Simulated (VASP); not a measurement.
# NaSnP in VASP: relaxation of the atoms with PBE+D3

Aim: the relaxation of the atoms of NaSnP with PBE+D3.

Everything below comes from runs of VASP 6.6.1. Logs are shortened: lines on timing, memory, paths and dates and some standing lists are left out, and cuts for length are marked.

## 1. The cell of the first run

The cell holds a slab with vacuum, 12 atoms: a = 3.902 Å, b = 3.902 Å, c = 35.620 Å, α = 90.00°, β = 90.00°, γ = 120.00°.

## 2. Relaxation of the atoms, PBE+D3 (the (0 0 1) slab of NaSnP, cut from the database cell, not relaxed)

Contents of INCAR:

```
SYSTEM = NaSnP
PREC     = Accurate       ! precision mode
ENCUT    = 500            ! plane-wave cutoff, eV
EDIFF    = 1E-6           ! SCF threshold, eV
ISMEAR   = 0              ! smearing method
SIGMA    = 0.01           ! smearing width, eV
LREAL    = .FALSE.        ! projectors in reciprocal space
LASPH    = .TRUE.         ! aspherical terms in the spheres
NELM     = 60             ! most SCF steps
ALGO     = Fast           ! electronic algorithm
ISIF     = 2              ! what is computed and relaxed
LWAVE    = .FALSE.        ! write WAVECAR
LCHARG   = .FALSE.        ! write CHGCAR
GGA      = PE             ! functional
IVDW     = 11             ! dispersion correction
IBRION   = 2              ! ionic algorithm
NSW      = 60             ! ionic steps
EDIFFG   = -0.005         ! ionic threshold
```

Contents of KPOINTS:

```
Automatic mesh
0
G
  8 8 1
  0 0 0
```

Contents of POSCAR:

```
NaSnP
1.0
    3.9022646192      0.0000000000      0.0000000000
   -1.9511323096      3.3794602925      0.0000000000
    0.0000000000      0.0000000000     35.6204518631
Sn P Na
4 4 4
Selective dynamics
Direct
    0.0000000000      0.0000000000      0.2105531965  F F F
    0.0000000000      0.0000000000      0.3733973932  F F F
    0.0000000000      0.0000000000      0.5362415899  T T T
    0.0000000000      0.0000000000      0.6990857866  T T T
    0.6666666700      0.3333333400      0.2472576792  F F F
    0.3333333300      0.6666666600      0.4101018759  F F F
    0.6666666700      0.3333333400      0.5729460726  T T T
    0.3333333300      0.6666666600      0.7357902693  T T T
    0.3333333300      0.6666666600      0.3009142134  F F F
    0.6666666700      0.3333333400      0.4637584101  F F F
    0.3333333300      0.6666666600      0.6266026068  T T T
    0.6666666700      0.3333333400      0.7894468035  T T T
```

Potentials or basis: VASP PAW PBE potentials, release 64 (Sn, P, Na).

Launch:

```bash
$ cat potpaw_PBE.64/Sn/POTCAR potpaw_PBE.64/P/POTCAR potpaw_PBE.64/Na/POTCAR > POTCAR
$ mpirun -np 1 vasp_std > vasp.out
```

OUTCAR:

```text
SYSTEM = NaSnP
   PREC = Accurate
   ENCUT = 500
   EDIFF = 1E-6
   ISMEAR = 0
   LREAL = .FALSE.
   LASPH = .TRUE.
   NELM = 60
   ISIF = 2
   GGA = PE
   IVDW = 11
   IBRION = 2
   NSW = 60
   EDIFFG = -0.005
 IVDW          = 11

 ion  position               nearest neighbor table
   1  0.000  0.000  0.211-   5 2.60   5 2.60   5 2.60   9 3.93   9 3.93   9 3.93
   2  0.000  0.000  0.373-   6 2.60   6 2.60   6 2.60   9 3.43   9 3.43   9 3.43  10 3.93  10 3.93
                            10 3.93
   3  0.000  0.000  0.536-   7 2.60   7 2.60   7 2.60  10 3.43  10 3.43  10 3.43  11 3.93  11 3.93
                            11 3.93
   4  0.000  0.000  0.699-   8 2.60   8 2.60   8 2.60  11 3.43  11 3.43  11 3.43  12 3.93  12 3.93
                            12 3.93
   5  0.667  0.333  0.247-   1 2.60   1 2.60   1 2.60   9 2.95   9 2.95   9 2.95
   6  0.333  0.667  0.410-   2 2.60   2 2.60   2 2.60  10 2.95  10 2.95  10 2.95
   7  0.667  0.333  0.573-   3 2.60   3 2.60   3 2.60  11 2.95  11 2.95  11 2.95
   8  0.333  0.667  0.736-   4 2.60   4 2.60   4 2.60  12 2.95  12 2.95  12 2.95
   9  0.333  0.667  0.301-   5 2.95   5 2.95   5 2.95   2 3.43   2 3.43   2 3.43   1 3.93   1 3.93
                             1 3.93
  10  0.667  0.333  0.464-   6 2.95   6 2.95   6 2.95   3 3.43   3 3.43   3 3.43   2 3.93   2 3.93
                             2 3.93
  11  0.333  0.667  0.627-   7 2.95   7 2.95   7 2.95   4 3.43   4 3.43   4 3.43   3 3.93   3 3.93
                             3 3.93
  12  0.667  0.333  0.789-   8 2.95   8 2.95   8 2.95   4 3.93   4 3.93   4 3.93

  LATTYP: Found a hexagonal cell.
 ALAT       =     3.9022646192
 C/A-ratio  =     9.1281487390

  Lattice vectors:

 A1 = (   3.9022646192,   0.0000000000,   0.0000000000)
 A2 = (  -1.9511323096,   3.3794602925,   0.0000000000)
 A3 = (   0.0000000000,   0.0000000000,  35.6204518631)

Analysis of symmetry for initial positions (statically):
=====================================================================
 Subroutine PRICEL returns:
 Original cell was already a primitive cell.

 Routine SETGRP: Setting up the symmetry group for a
 hexagonal supercell.

 Subroutine GETGRP returns: Found  6 space group operations
 (whereof  6 operations were pure point group operations)
 out of a pool of 24 trial point group operations.

The static configuration has the point symmetry C_3v.

Analysis of symmetry for dynamics (positions and initial velocities):
=====================================================================
 Subroutine PRICEL returns:
 Original cell was already a primitive cell.

 Routine SETGRP: Setting up the symmetry group for a
 hexagonal supercell.

 Subroutine GETGRP returns: Found  6 space group operations
 (whereof  6 operations were pure point group operations)
 out of a pool of 24 trial point group operations.

The dynamic configuration has the point symmetry C_3v.

Analysis of constrained symmetry for selective dynamics:
=====================================================================
 Subroutine PRICEL returns:
 Original cell was already a primitive cell.

 Routine SETGRP: Setting up the symmetry group for a
 hexagonal supercell.

 Subroutine GETGRP returns: Found  6 space group operations
 (whereof  6 operations were pure point group operations)
 out of a pool of 24 trial point group operations.

The constrained configuration has the point symmetry C_3v.

 Subroutine INISYM returns: Found  6 space group operations
 (whereof  6 operations are pure point group operations),
 and found     1 'primitive' translations

----------------------------------------------------------------------------------------

                                     Primitive cell

  volume of cell :     469.7464

  direct lattice vectors                    reciprocal lattice vectors
     3.902264619  0.000000000  0.000000000     0.256261453  0.147952619  0.000000000
    -1.951132310  3.379460293  0.000000000     0.000000000  0.295905237  0.000000000
     0.000000000  0.000000000 35.620451863     0.000000000  0.000000000  0.028073760

  length of vectors
     3.902264619  3.902264619 35.620451863     0.295905237  0.295905237  0.028073760

  position of ions in fractional coordinates (direct lattice)
     0.000000000  0.000000000  0.210553197
     0.000000000  0.000000000  0.373397393
     0.000000000  0.000000000  0.536241590
     0.000000000  0.000000000  0.699085787
     0.666666670  0.333333340  0.247257679
     0.333333330  0.666666660  0.410101876
     0.666666670  0.333333340  0.572946073
     0.333333330  0.666666660  0.735790269
     0.333333330  0.666666660  0.300914213
     0.666666670  0.333333340  0.463758410
     0.333333330  0.666666660  0.626602607
     0.666666670  0.333333340  0.789446803

  ion indices of the primitive-cell ions
   primitive index   ion index
                 1           1
                 2           2
                 3           3
                 4           4
                 5           5
                 6           6
                 7           7
                 8           8
                 9           9
                10          10
                11          11
                12          12

----------------------------------------------------------------------------------------

 KPOINTS: Automatic mesh

Automatic generation of k-mesh.
 Grid dimensions read from file:
 generate k-points for:    8    8    1

 Generating k-lattice:

  Cartesian coordinates                     Fractional coordinates (reciprocal lattice)
     0.032032682  0.018494077  0.000000000     0.125000000 -0.000000000  0.000000000
     0.000000000  0.036988155  0.000000000     0.000000000  0.125000000  0.000000000
     0.000000000  0.000000000  0.028073760     0.000000000  0.000000000  1.000000000

  Length of vectors
     0.036988155  0.036988155  0.028073760

  Shift w.r.t. Gamma in fractional coordinates (k-lattice)
     0.000000000  0.000000000  0.000000000

 Subroutine IBZKPT returns following result:
 ===========================================

 Found     10 irreducible k-points:

 Following reciprocal coordinates:
            Coordinates               Weight
  0.000000  0.000000  0.000000      1.000000
  0.125000  0.000000  0.000000      6.000000
  0.250000  0.000000  0.000000      6.000000
  0.375000  0.000000  0.000000      6.000000
  0.500000  0.000000  0.000000      3.000000
  0.125000  0.125000  0.000000      6.000000
  0.250000  0.125000  0.000000     12.000000
  0.375000  0.125000  0.000000     12.000000
  0.250000  0.250000  0.000000      6.000000
  0.375000  0.250000  0.000000      6.000000
   k-points           NKPTS =     10   k-points in BZ     NKDIM =     10   number of bands    NBANDS=     27
   number of dos      NEDOS =    301   number of ions     NIONS =     12
   total plane-waves  NPLWV = 211680
   dimension x,y,z NGX =    28 NGY =   28 NGZ =  270
   dimension x,y,z NGXF=    56 NGYF=   56 NGZF=  540
   ions per type =               4   4   4
   NGX,Y,Z   is equivalent  to a cutoff of  11.93, 11.93, 12.60 a.u.
   NGXF,Y,Z  is equivalent  to a cutoff of  23.86, 23.86, 25.20 a.u.
 SYSTEM =  NaSnP
   PREC   = accura    normal or accurate (medium, high low for compatibility)
   ISTART =      0    job   : 0-new  1-cont  2-samecut
   ICHARG =      2    charge: 1-file 2-atom 10-const
   ISPIN  =      1    spin polarized calculation?
   LNONCOLLINEAR =      F non collinear calculations
   LSORBIT =      F    spin-orbit coupling
   LASPH  =      T    aspherical Exc in radial PAW
   ENCUT  =  500.0 eV  36.75 Ry    6.06 a.u.   7.11  7.11 64.94*2*pi/ulx,y,z
   NELM   =     60;   NELMIN=  2; NELMDL= -5     # of ELM steps
   EDIFF  = 0.1E-05   stopping-criterion for ELM
   LREAL  =      F    real-space projection
   EDIFFG = -.5E-02   stopping-criterion for IOM
   NSW    =     60    number of steps for IOM
   IBRION =      2    ionic relax: 0-MD 1-quasi-New 2-CG
   NFREE  =      1    steps in history (QN), initial steepest desc. (CG)
   ISIF   =      2    stress and relaxation
   ISYM   =      2    0-nonsym 1-usesym 2-fastsym
   POTIM  = 0.5000    time-step for ionic-motion
   TEBEG  =    0.0;   TEEND  =   0.0 temperature during run
   PSTRESS=    0.0 pullay stress
   NELECT =      40.0000    total number of electrons
   NUPDOWN=      -1.0000    fix difference up-down
   EMIN   =  10.00;   EMAX   =-10.00  energy-range for DOS
   EFERMI =   0.00;   METHOD = LEGACY
   ISMEAR =     0;   SIGMA  =   0.01  broadening in eV -4-tet -1-fermi 0-gaus
   EFERMI_NEDOS =   21; number of points for ismear=-14 and -15
   IALGO  =     68    algorithm
   IMIX   =      4    mixing-type and parameters
     AMIX     =   0.40;   BMIX     =  1.00
     AMIX_MAG =   1.60;   BMIX_MAG =  1.00
  volume/ion in A,a.u.               =      39.15       264.17
  Fermi-wavevector in a.u.,A,eV,Ry     =   0.720234  1.361045  7.057847  0.518737
  Thomas-Fermi vector in A             =   1.809634
   LORBIT       =      0    0 simple, 1 ext, 2 COOP (PROOUT), +10 PAW based schemes
   GGA     = PE    functional components
   LHFCALC =     F    Hartree Fock is set to
   AEXX    =    0.0000 exact exchange contribution
   IVDW    =    11    specifies the selected vdW correction
   LEPSILON=     F    determine dielectric tensor
   LRPA    =     F    only Hartree local field effects (RPA)
 conjugate gradient relaxation of ions
 non-spin polarized calculation
 RMM-DIIS sequential band-by-band and
 Gauss-broadening in eV      SIGMA  =   0.01
  energy-cutoff  :      500.00
  volume of cell :      469.75
 maximum number of plane-waves:     11975
   NGX = 15   NGY = 15   NGZ =129

--------------------------------------- Ionic step        1  -------------------------------------------

 number of electron      39.9999997 magnetization

 Free energy of the ion-electron system (eV)
  ---------------------------------------------------
  ext. energy  EPLUGINS =         0.00000000
  ---------------------------------------------------
  free energy    TOTEN  =       -44.87418352 eV

  energy without entropy =      -44.87365798  energy(sigma->0) =      -44.87392075

------------------------ aborting loop because EDIFF is reached ----------------------------------------

 Edisp (eV)   -1.85302

 E8    (eV) :    -1.0812

  FORCE on cell =-STRESS in cart. coord.  units (eV):
  Direction    XX          YY          ZZ          XY          YZ          ZX
  --------------------------------------------------------------------------------------
  -------------------------------------------------------------------------------------
  Total       1.66260     1.66260    -0.41933     0.00000     0.00000     0.00000
  in kB       5.67069     5.67069    -1.43023     0.00000     0.00000     0.00000
  external pressure =        3.30 kB  Pullay stress =        0.00 kB
[... 127 lines left out ...]
  FREE ENERGIE OF THE ION-ELECTRON SYSTEM (eV)
  ---------------------------------------------------
  free  energy   TOTEN  =       -46.7442593958 eV

  energy  without entropy=      -46.7437950344  energy(sigma->0) =      -46.74402722

[... ionic steps 4 to 34 ...]

--------------------------------------- Ionic step       35  -------------------------------------------

 number of electron      39.9999997 magnetization

------------------------ aborting loop because EDIFF is reached ----------------------------------------

 Edisp (eV)   -1.86203

 E8    (eV) :    -1.0851
[... 89 lines left out ...]
  energy  without entropy=      -46.7551213827  energy(sigma->0) =      -46.75539702

--------------------------------------- Ionic step       37  -------------------------------------------

 number of electron      39.9999997 magnetization

 Free energy of the ion-electron system (eV)
  ---------------------------------------------------
  ext. energy  EPLUGINS =         0.00000000
  ---------------------------------------------------
  free energy    TOTEN  =       -44.89342285 eV

  energy without entropy =      -44.89286391  energy(sigma->0) =      -44.89314338

 E-fermi :   1.3194     XC(G=0):  -6.0550

 val. band max:        1.3140649859   @ k =   0.2500   0.0000   0.0000
 cond. band min:       1.3303489589   @ k =   0.2500   0.0000   0.0000
 fundamental gap:      0.0162839730
 Fermi energy:         1.3193597205

 k-point     1 :       0.0000    0.0000    0.0000
  band No.  band energies     occupation
      1     -11.2500      2.00000
      2     -11.0061      2.00000
      3     -10.8289      2.00000
      4     -10.0834      2.00000
      5      -5.6367      2.00000
      6      -5.2430      2.00000
[... 332 lines left out ...]
  FREE ENERGIE OF THE ION-ELECTRON SYSTEM (eV)
  ---------------------------------------------------
  free  energy   TOTEN  =       -46.7556825889 eV

  energy  without entropy=      -46.7551236489  energy(sigma->0) =      -46.75540312

 reached required accuracy - stopping structural energy minimisation
```

Run time: 27 min. Hardware: 1 thread of Intel Xeon 6975P-C (Granite Rapids), shared host; peak memory 0.6 GiB.

Results:

```yaml
Free_energy: -46.7557 eV
Energy_gained_by_relaxing: 2.4 meV/atom
Ionic_steps: 37
Band_gap_on_the_k_mesh: none (metal or under the smearing width)
Dispersion_energy_per_atom: -0.155 eV
```

Step by step:
```
step  energy change (eV)  largest force (eV/Å)  pressure (GPa)
   1              0.0000                0.4651            0.33
   2             -0.0158                0.3964            0.20
   3             -0.0171                0.4009            0.15
   4             -0.0192                0.3974            0.16
   5             -0.0237                0.4011            0.20
   6             -0.0237                0.4080            0.29
   7             -0.0253                0.4055            0.24
   8             -0.0256                0.4133            0.27
   9             -0.0258                0.4060            0.25
  10             -0.0259                0.4040            0.25
  11             -0.0261                0.4042            0.26
  12             -0.0263                0.4045            0.27
  13             -0.0261                0.4055            0.30
  14             -0.0263                0.4011            0.27
  15             -0.0264                0.4041            0.28
  16             -0.0265                0.4041            0.27
  17             -0.0265                0.4040            0.26
  18             -0.0265                0.4045            0.27
  19             -0.0266                0.4032            0.27
  20             -0.0268                0.4031            0.27
  21             -0.0271                0.4082            0.29
  22             -0.0275                0.4017            0.30
  23             -0.0276                0.4037            0.33
  24             -0.0277                0.4052            0.32
  25             -0.0278                0.4037            0.31
  26             -0.0278                0.4040            0.32
  27             -0.0279                0.4031            0.31
  28             -0.0280                0.4042            0.32
  29             -0.0281                0.4080            0.33
  30             -0.0282                0.4035            0.34
  31             -0.0282                0.4045            0.34
  32             -0.0283                0.4017            0.34
  33             -0.0284                0.4042            0.34
  34             -0.0283                0.4006            0.33
  35             -0.0284                0.4068            0.34
  36             -0.0285                0.4011            0.34
  37             -0.0285                0.3993            0.33
```

Final structure:
```
CELL_PARAMETERS angstrom
3.90226 0.00000 0.00000
-1.95113 3.37946 0.00000
0.00000 0.00000 35.62045
ATOMIC_POSITIONS crystal
Sn 0.00000 0.00000 0.21055
Sn 0.00000 0.00000 0.37340
Sn 0.00000 0.00000 0.53450
Sn 0.00000 0.00000 0.69585
P 0.66667 0.33333 0.24726
P 0.33333 0.66667 0.41010
P 0.66667 0.33333 0.57211
P 0.33333 0.66667 0.73398
Na 0.33333 0.66667 0.30091
Na 0.66667 0.33333 0.46376
Na 0.33333 0.66667 0.62386
Na 0.66667 0.33333 0.78346
```
